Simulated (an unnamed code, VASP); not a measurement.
# In11S16 (P-4m2) in two plane-wave programs, part 2 of 3

Wanted: the spread between two codes on one cell, functional and k mesh. Of the first pair: The structure shown is the start of the unnamed-code relaxation below; VASP solves that cell, so the two are compared at the walk's first step.

VASP 6.6.1 and the unnamed code.

So far: The structure; the unnamed code: relaxation, PBEsol.

## Step 3: VASP: single point, PBEsol, start cell, pair 1

Level of this step: PBEsol; plane waves and PAW (In_d, S) (VASP).

The same cell, functional, mesh and smearing now go to VASP, with its own data sets.

Lines of VASP's logs that name or quote its potential files are left out.

Contents of INCAR:

```
SYSTEM = In11S16
PREC = Accurate
ENCUT = 400
EDIFF = 1E-06
NELM = 120
ISMEAR = -1
SIGMA = 0.05
LREAL = .FALSE.
ALGO = Normal
GGA = PS
NBANDS = 140
LORBIT = 11
LWAVE = .FALSE.
LCHARG = .FALSE.
ISIF = 2
LASPH = .TRUE.
GGA_COMPAT = .FALSE.
KPAR = 4
```

Contents of POSCAR:

```
In11S16
1.0
    7.7083790000      0.0000000000      0.0000000000
    0.0000000000      7.7083790000      0.0000000000
    0.0000000000      0.0000000000     10.9178120000
In S
11 16
Direct
    0.7470963740      0.5000000000      0.8660640978
    0.2681991895      0.0000000000      0.3775840800
    0.2529036260      0.5000000000      0.8660640978
    0.7318008105      0.0000000000      0.3775840800
    0.5000000000      0.2529036260      0.1339359022
    0.0000000000      0.7318008105      0.6224159200
    0.5000000000      0.7470963740      0.1339359022
    0.0000000000      0.2681991895      0.6224159200
    0.0000000000      0.0000000000      0.0000000000
    0.5000000000      0.0000000000      0.7444589630
    0.0000000000      0.5000000000      0.2555410370
    0.7364676802      0.0000000000      0.1300892523
    0.2390567459      0.5000000000      0.6342391681
    0.2635323198      0.0000000000      0.1300892523
    0.7609432541      0.5000000000      0.6342391681
    0.5000000000      0.7609432541      0.3657608319
    0.0000000000      0.2635323198      0.8699107477
    0.5000000000      0.2390567459      0.3657608319
    0.0000000000      0.7364676802      0.8699107477
    0.2630682793      0.5000000000      0.1122770295
    0.7737641079      0.0000000000      0.6182507997
    0.7369317207      0.5000000000      0.1122770295
    0.2262358921      0.0000000000      0.6182507997
    0.5000000000      0.7369317207      0.8877229705
    0.0000000000      0.2262358921      0.3817492003
    0.5000000000      0.2630682793      0.8877229705
    0.0000000000      0.7737641079      0.3817492003
```

Contents of KPOINTS:

```
Automatic mesh
0
Gamma
5 5 4
0 0 0
```

Potentials, in the order of the species: In_d and S (PBE family, release 64).

The run is started by

```
$ mpirun -np 4 vasp_std
```

Numbers of over 12 decimals in the logs are rounded to 6 here.

The program printed:

```text
[banner, memory and clock lines left out]
running    4 mpi-ranks, on    1 nodes
 distrk:  each k-point on    1 cores,    4 groups
 distr:  one band on    1 cores,    1 groups

 POSCAR found type information on POSCAR InS
 POSCAR found :  2 types and      27 ions
|                                                                             |
|               ----> ADVICE to this user running VASP <----                  |
|                                                                             |
|     You have a (more or less) 'large supercell' and for larger cells it     |
|     might be more efficient to use real-space projection operators.         |
|     Therefore, try LREAL= Auto in the INCAR file.                           |
|     Mind: For very accurate calculation, you might also keep the            |
|     reciprocal projection scheme (i.e. LREAL=.FALSE.).                      |
|                                                                             |

|                                                                             |
|               ----> ADVICE to this user running VASP <----                  |
|                                                                             |
|     You enforced a specific xc type in the INCAR file but a different       |
|     [... a line on the potential file left out ...]
|     I HOPE YOU KNOW WHAT YOU ARE DOING!                                     |
|                                                                             |

 LDA part: xc-table for (Slater+PW92), standard interpolation
 POSCAR, INCAR and KPOINTS ok, starting setup
 FFT: planning ... GRIDC
 FFT: planning ... GRID_SOFT
 FFT: planning ... GRID
 WAVECAR not read
 entering main loop
       N       E                     dE             d eps       ncg     rms          rms(c)
DAV:   1     0.263742136996E+04    0.26374E+04   -0.86918E+04  5040   0.162E+03
DAV:   2     0.419783289825E+03   -0.22176E+04   -0.21650E+04  5104   0.465E+02
DAV:   3    -0.716795452348E+02   -0.49146E+03   -0.46517E+03  5928   0.225E+02
DAV:   4    -0.122121117828E+03   -0.50442E+02   -0.49490E+02  6480   0.687E+01
DAV:   5    -0.123770471523E+03   -0.16494E+01   -0.16345E+01  6920   0.129E+01    0.273E+01
DAV:   6    -0.118366856166E+03    0.54036E+01   -0.10525E+01  6728   0.298E+01    0.164E+01
DAV:   7    -0.118245727287E+03    0.12113E+00   -0.68906E+00  7432   0.112E+01    0.407E+00
DAV:   8    -0.118159392796E+03    0.86334E-01   -0.15778E+00  6912   0.744E+00    0.349E+00
DAV:   9    -0.118167299204E+03   -0.79064E-02   -0.12455E-01  6336   0.107E+00    0.175E+00
DAV:  10    -0.118159923555E+03    0.73756E-02   -0.39074E-02  6872   0.136E+00    0.100E+00
DAV:  11    -0.118161258969E+03   -0.13354E-02   -0.10223E-02  6440   0.365E-01    0.422E-01
DAV:  12    -0.118161224843E+03    0.34125E-04   -0.87102E-04  7560   0.156E-01    0.270E-01
DAV:  13    -0.118161216424E+03    0.84189E-05   -0.16861E-04  7512   0.401E-02    0.205E-01
DAV:  14    -0.118161179712E+03    0.36712E-04   -0.99904E-05  6800   0.378E-02    0.856E-02
DAV:  15    -0.118161155781E+03    0.23931E-04   -0.10817E-04  7024   0.528E-02    0.113E-02
DAV:  16    -0.118161157533E+03   -0.17516E-05   -0.18857E-05  5504   0.126E-02    0.231E-02
DAV:  17    -0.118161158057E+03   -0.52419E-06   -0.90672E-07  3168   0.464E-03
   1 F= -.11816116E+03 E0= -.11814417E+03  d E =-.339698E-01
```

Parts of OUTCAR (step 3):

```text
ion  position               nearest neighbor table
   1  0.747  0.500  0.866-  15 2.53  24 2.65  26 2.65  17 2.67  19 2.67  22 2.69   6 3.75   8 3.75
                             3 3.81   3 3.90   7 3.98   5 3.98
   2  0.268  0.000  0.378-  16 2.57  18 2.57  23 2.65  14 2.70  25 2.71  27 2.71   4 3.57   5 3.75
                             7 3.75   6 3.96   8 3.96
   3  0.253  0.500  0.866-  13 2.53  24 2.65  26 2.65  17 2.67  19 2.67  20 2.69   6 3.75   8 3.75
                             1 3.81   1 3.90   5 3.98   7 3.98
   4  0.732  0.000  0.378-  16 2.57  18 2.57  21 2.65  12 2.70  25 2.71  27 2.71   2 3.57   5 3.75
                             7 3.75   6 3.96   8 3.96
   5  0.500  0.253  0.134-  18 2.53  20 2.65  22 2.65  14 2.67  12 2.67  26 2.69   2 3.75   4 3.75
                             7 3.81   7 3.90   3 3.98   1 3.98
   6  0.000  0.732  0.622-  13 2.57  15 2.57  27 2.65  19 2.70  23 2.71  21 2.71   8 3.57   3 3.75
                             1 3.75   4 3.96   2 3.96
   7  0.500  0.747  0.134-  16 2.53  20 2.65  22 2.65  14 2.67  12 2.67  24 2.69   2 3.75   4 3.75
                             5 3.81   5 3.90   1 3.98   3 3.98
   8  0.000  0.268  0.622-  13 2.57  15 2.57  25 2.65  17 2.70  23 2.71  21 2.71   6 3.57   3 3.75
                             1 3.75   4 3.96   2 3.96
   9  0.000  0.000  0.000-  12 2.48  14 2.48  17 2.48  19 2.48
  10  0.500  0.000  0.744-  21 2.52  23 2.52  24 2.56  26 2.56
  11  0.000  0.500  0.256-  25 2.52  27 2.52  20 2.56  22 2.56
  12  0.736  0.000  0.130-   9 2.48   7 2.67   5 2.67   4 2.70
  13  0.239  0.500  0.634-   3 2.53   6 2.57   8 2.57
  14  0.264  0.000  0.130-   9 2.48   7 2.67   5 2.67   2 2.70
  15  0.761  0.500  0.634-   1 2.53   6 2.57   8 2.57
  16  0.500  0.761  0.366-   7 2.53   4 2.57   2 2.57
  17  0.000  0.264  0.870-   9 2.48   3 2.67   1 2.67   8 2.70
  18  0.500  0.239  0.366-   5 2.53   4 2.57   2 2.57
  19  0.000  0.736  0.870-   9 2.48   3 2.67   1 2.67   6 2.70
  20  0.263  0.500  0.112-  11 2.56   7 2.65   5 2.65   3 2.69
  21  0.774  0.000  0.618-  10 2.52   4 2.65   8 2.71   6 2.71
  22  0.737  0.500  0.112-  11 2.56   7 2.65   5 2.65   1 2.69
  23  0.226  0.000  0.618-  10 2.52   2 2.65   8 2.71   6 2.71
  24  0.500  0.737  0.888-  10 2.56   3 2.65   1 2.65   7 2.69
  25  0.000  0.226  0.382-  11 2.52   8 2.65   2 2.71   4 2.71
  26  0.500  0.263  0.888-  10 2.56   3 2.65   1 2.65   5 2.69
  27  0.000  0.774  0.382-  11 2.52   6 2.65   2 2.71   4 2.71

  LATTYP: Found a simple tetragonal cell.
 ALAT       =     7.7083790000
 C/A-ratio  =     1.4163564090

 Subroutine GETGRP returns: Found  8 space group operations
 (whereof  8 operations were pure point group operations)

The static configuration has the point symmetry D_2d.

 Found     18 irreducible k-points:

   k-points           NKPTS =     18   k-points in BZ     NKDIM =     18   number of bands    NBANDS=    140

   dimension x,y,z NGX =    50 NGY =   50 NGZ =   72
   dimension x,y,z NGXF=   100 NGYF=  100 NGZF=  144

   ENCUT  =  400.0 eV  29.40 Ry    5.42 a.u.  12.57 12.57 17.80*2*pi/ulx,y,z

   NELECT =     239.0000    total number of electrons

 k-points in reciprocal lattice and weights: Automatic mesh
   0.00000000  0.00000000  0.00000000       0.010
   0.20000000  0.00000000  0.00000000       0.040
   0.40000000  0.00000000  0.00000000       0.040
   0.20000000  0.20000000  0.00000000       0.040
   0.40000000  0.20000000  0.00000000       0.080
   0.40000000  0.40000000  0.00000000       0.040
   0.00000000  0.00000000  0.25000000       0.020
   0.20000000  0.00000000  0.25000000       0.080
   0.40000000  0.00000000  0.25000000       0.080
[...]
0.40000000  0.20000000  0.50000000       0.080
   0.40000000  0.40000000  0.50000000       0.040

 average (electrostatic) potential at core
       1 -96.0161       2 -95.8723       3 -96.0161       4 -95.8723       5 -96.0161
       6 -95.8723       7 -96.0161       8 -95.8723       9 -96.3395      10 -96.2225
      11 -96.2225      12 -86.4508      13 -85.9544      14 -86.4508      15 -85.9544
      16 -85.9544      17 -86.4508      18 -85.9544      19 -86.4508      20 -86.5605
      21 -86.4894      22 -86.5605      23 -86.4894      24 -86.5605      25 -86.4894
      26 -86.5605      27 -86.4894

 E-fermi :   5.8114

 k-point     1 :       0.0000    0.0000    0.0000
  band No.  band energies     occupation
    ...
    119       4.0413      2.00000
    120       4.3975      2.00000
    121       5.5821      1.97985
    122       5.6415      1.93527
    123       5.6415      1.93527
    124       5.8773      0.42275
    125       6.7252      0.00000
    126       7.0214      0.00000
    127       7.3014      0.00000
    128       7.3315      0.00000
    ...

 k-point     2 :       0.2000    0.0000    0.0000
  band No.  band energies     occupation
    ...
    118       3.8911      2.00000
    119       4.0892      2.00000
    120       5.0274      2.00000
    121       5.8405      0.71763
    122       5.8501      0.63123
    123       5.8666      0.49809
    124       6.1638      0.00174
    125       6.7505      0.00000
    126       7.1265      0.00000
    127       7.3055      0.00000
    ...

 k-point     3 :       0.4000    0.0000    0.0000
  band No.  band energies     occupation
    ...
    116       3.5851      2.00000
    117       3.7357      2.00000
    118       3.8375      2.00000
    119       4.1144      2.00000
    120       5.8120      0.99395
    121       6.2814      0.00017
    122       6.4219      0.00001
    123       6.4344      0.00001
    124       6.5644      0.00000
    125       6.6008      0.00000
    ...

  Total       -4.2889673     -4.2889673     -4.3937015      0.0000000      0.0000000      0.0000000
  in kB      -10.5925760    -10.5925760    -10.8512409      0.0000000      0.0000000      0.0000000
  external PRESSURE =     -10.6787976 kB  Pullay stress =       0.0000000 kB

  energy-cutoff  :      400.00
  volume of cell :      648.73
      direct lattice vectors                 reciprocal lattice vectors
     7.708379000  0.000000000  0.000000000     0.129728961  0.000000000  0.000000000
     0.000000000  7.708379000  0.000000000     0.000000000  0.129728961  0.000000000
     0.000000000  0.000000000 10.917812000     0.000000000  0.000000000  0.091593444

 POSITION                                       TOTAL-FORCE (eV/Angst)
 -----------------------------------------------------------------------------------
      5.75890      3.85419      9.45552         0.034371     -0.000000     -0.002694
      2.06738      0.00000      4.12239         0.027349     -0.000000     -0.048007
      1.94948      3.85419      9.45552        -0.034371     -0.000000     -0.002694
      5.64100      0.00000      4.12239        -0.027349     -0.000000     -0.048007
      3.85419      1.94948      1.46229        -0.000000     -0.034371      0.002694
      0.00000      5.64100      6.79542        -0.000000     -0.027349      0.048007
      3.85419      5.75890      1.46229        -0.000000      0.034371      0.002694
      0.00000      2.06738      6.79542        -0.000000      0.027349      0.048007
      0.00000      0.00000      0.00000        -0.000000     -0.000000     -0.000000
      3.85419      0.00000      8.12786        -0.000000     -0.000000      0.029749
      0.00000      3.85419      2.78995        -0.000000     -0.000000     -0.029749
      5.67697      0.00000      1.42029        -0.068559     -0.000000      0.058339
      1.84274      3.85419      6.92450        -0.039929     -0.000000      0.042442
      2.03141      0.00000      1.42029         0.068559     -0.000000      0.058339
      5.86564      3.85419      6.92450         0.039929     -0.000000      0.042442
      3.85419      5.86564      3.99331        -0.000000      0.039929     -0.042442
      0.00000      2.03141      9.49752        -0.000000      0.068559     -0.058339
      3.85419      1.84274      3.99331        -0.000000     -0.039929     -0.042442
      0.00000      5.67697      9.49752        -0.000000     -0.068559     -0.058339
      2.02783      3.85419      1.22582         0.069888     -0.000000     -0.049924
      5.96447      0.00000      6.74995         0.082761     -0.000000     -0.049683
      5.68055      3.85419      1.22582        -0.069888     -0.000000     -0.049924
      1.74391      0.00000      6.74995        -0.082761     -0.000000     -0.049683
      3.85419      5.68055      9.69199        -0.000000     -0.069888      0.049924
      0.00000      1.74391      4.16787        -0.000000     -0.082761      0.049683
      3.85419      2.02783      9.69199        -0.000000      0.069888      0.049924
      0.00000      5.96447      4.16787        -0.000000      0.082761      0.049683
 -----------------------------------------------------------------------------------
    total drift:                                0.000000      0.000000      0.000000

  FREE ENERGIE OF THE ION-ELECTRON SYSTEM (eV)
  ---------------------------------------------------
  free  energy   TOTEN  =      -118.1611580568 eV

  energy  without entropy=     -118.1271882957  energy(sigma->0) =     -118.14417318

 total charge
# of ion       s       p       d       tot
------------------------------------------
    1        0.746   0.613   9.949  11.309
    2        0.745   0.615   9.949  11.308
    3        0.746   0.613   9.949  11.309
    4        0.745   0.615   9.949  11.308
    5        0.746   0.613   9.949  11.309
    6        0.745   0.615   9.949  11.308
    7        0.746   0.613   9.949  11.309
    8        0.745   0.615   9.949  11.308
    9        0.790   0.681   9.933  11.404
   10        0.836   0.595   9.914  11.345
   11        0.836   0.595   9.914  11.345
   12        1.337   2.363   0.000   3.699
   13        1.351   2.322   0.000   3.673
   14        1.337   2.363   0.000   3.699
   15        1.351   2.322   0.000   3.673
   16        1.351   2.322   0.000   3.673
   17        1.337   2.363   0.000   3.699
   18        1.351   2.322   0.000   3.673
   19        1.337   2.363   0.000   3.699
   20        1.343   2.343   0.000   3.686
   21        1.345   2.339   0.000   3.684
   22        1.343   2.343   0.000   3.686
   23        1.345   2.339   0.000   3.684
   24        1.343   2.343   0.000   3.686
   25        1.345   2.339   0.000   3.684
   26        1.343   2.343   0.000   3.686
   27        1.345   2.339   0.000   3.684
--------------------------------------------------
tot         29.926  44.249 109.352 183.527

[... 3 further parts left out ...]
```

The run ends at a pressure of -1.07 GPa, with forces up to 0.097 eV/Å.

## Step 4: Comparison

Known differences besides the potentials themselves: the cutoff is 420 eV in the unnamed code and 400 eV in VASP; the unnamed code makes its cores anew for this functional, VASP keeps those of its PBE data sets. Total energies have different zeros and are not compared.

Forces on 7 of the 27 atoms, those with the largest forces and the largest differences (eV/Å; atoms numbered as in POSCAR):

```tsv
atom	unnamed code x, y, z	VASP x, y, z
S12	-0.078, 0.000, 0.066	-0.069, 0.000, 0.058
S14	0.078, 0.000, 0.066	0.069, 0.000, 0.058
S17	0.000, 0.078, -0.066	0.000, 0.069, -0.058
S19	0.000, -0.078, -0.066	0.000, -0.069, -0.058
S21	0.085, 0.000, -0.056	0.083, 0.000, -0.050
S23	-0.085, 0.000, -0.056	-0.083, 0.000, -0.050
S25	0.000, -0.085, 0.056	0.000, -0.083, 0.050
```

The forces differ by 4.9 meV/Å r.m.s., which is 12.1 % of the r.m.s. force of 0.040 eV/Å (both taken over all components).

[end of part 2 of 3]

[Lines on the potential files, build, host, timing and source positions are cut from VASP's logs without a mark.]

[Logs are printed without paths, hosts, clocks, repeated set-up lines and the standing remarks that a program may print on its own settings, such as how far it seeks lower states.]

[Hosts, paths, dates, database ids (printed as entryN), source tags and the programs' standing remarks are cut or masked in the printed files.]

[VASP runs that did not converge can be left out without a line of their own.]
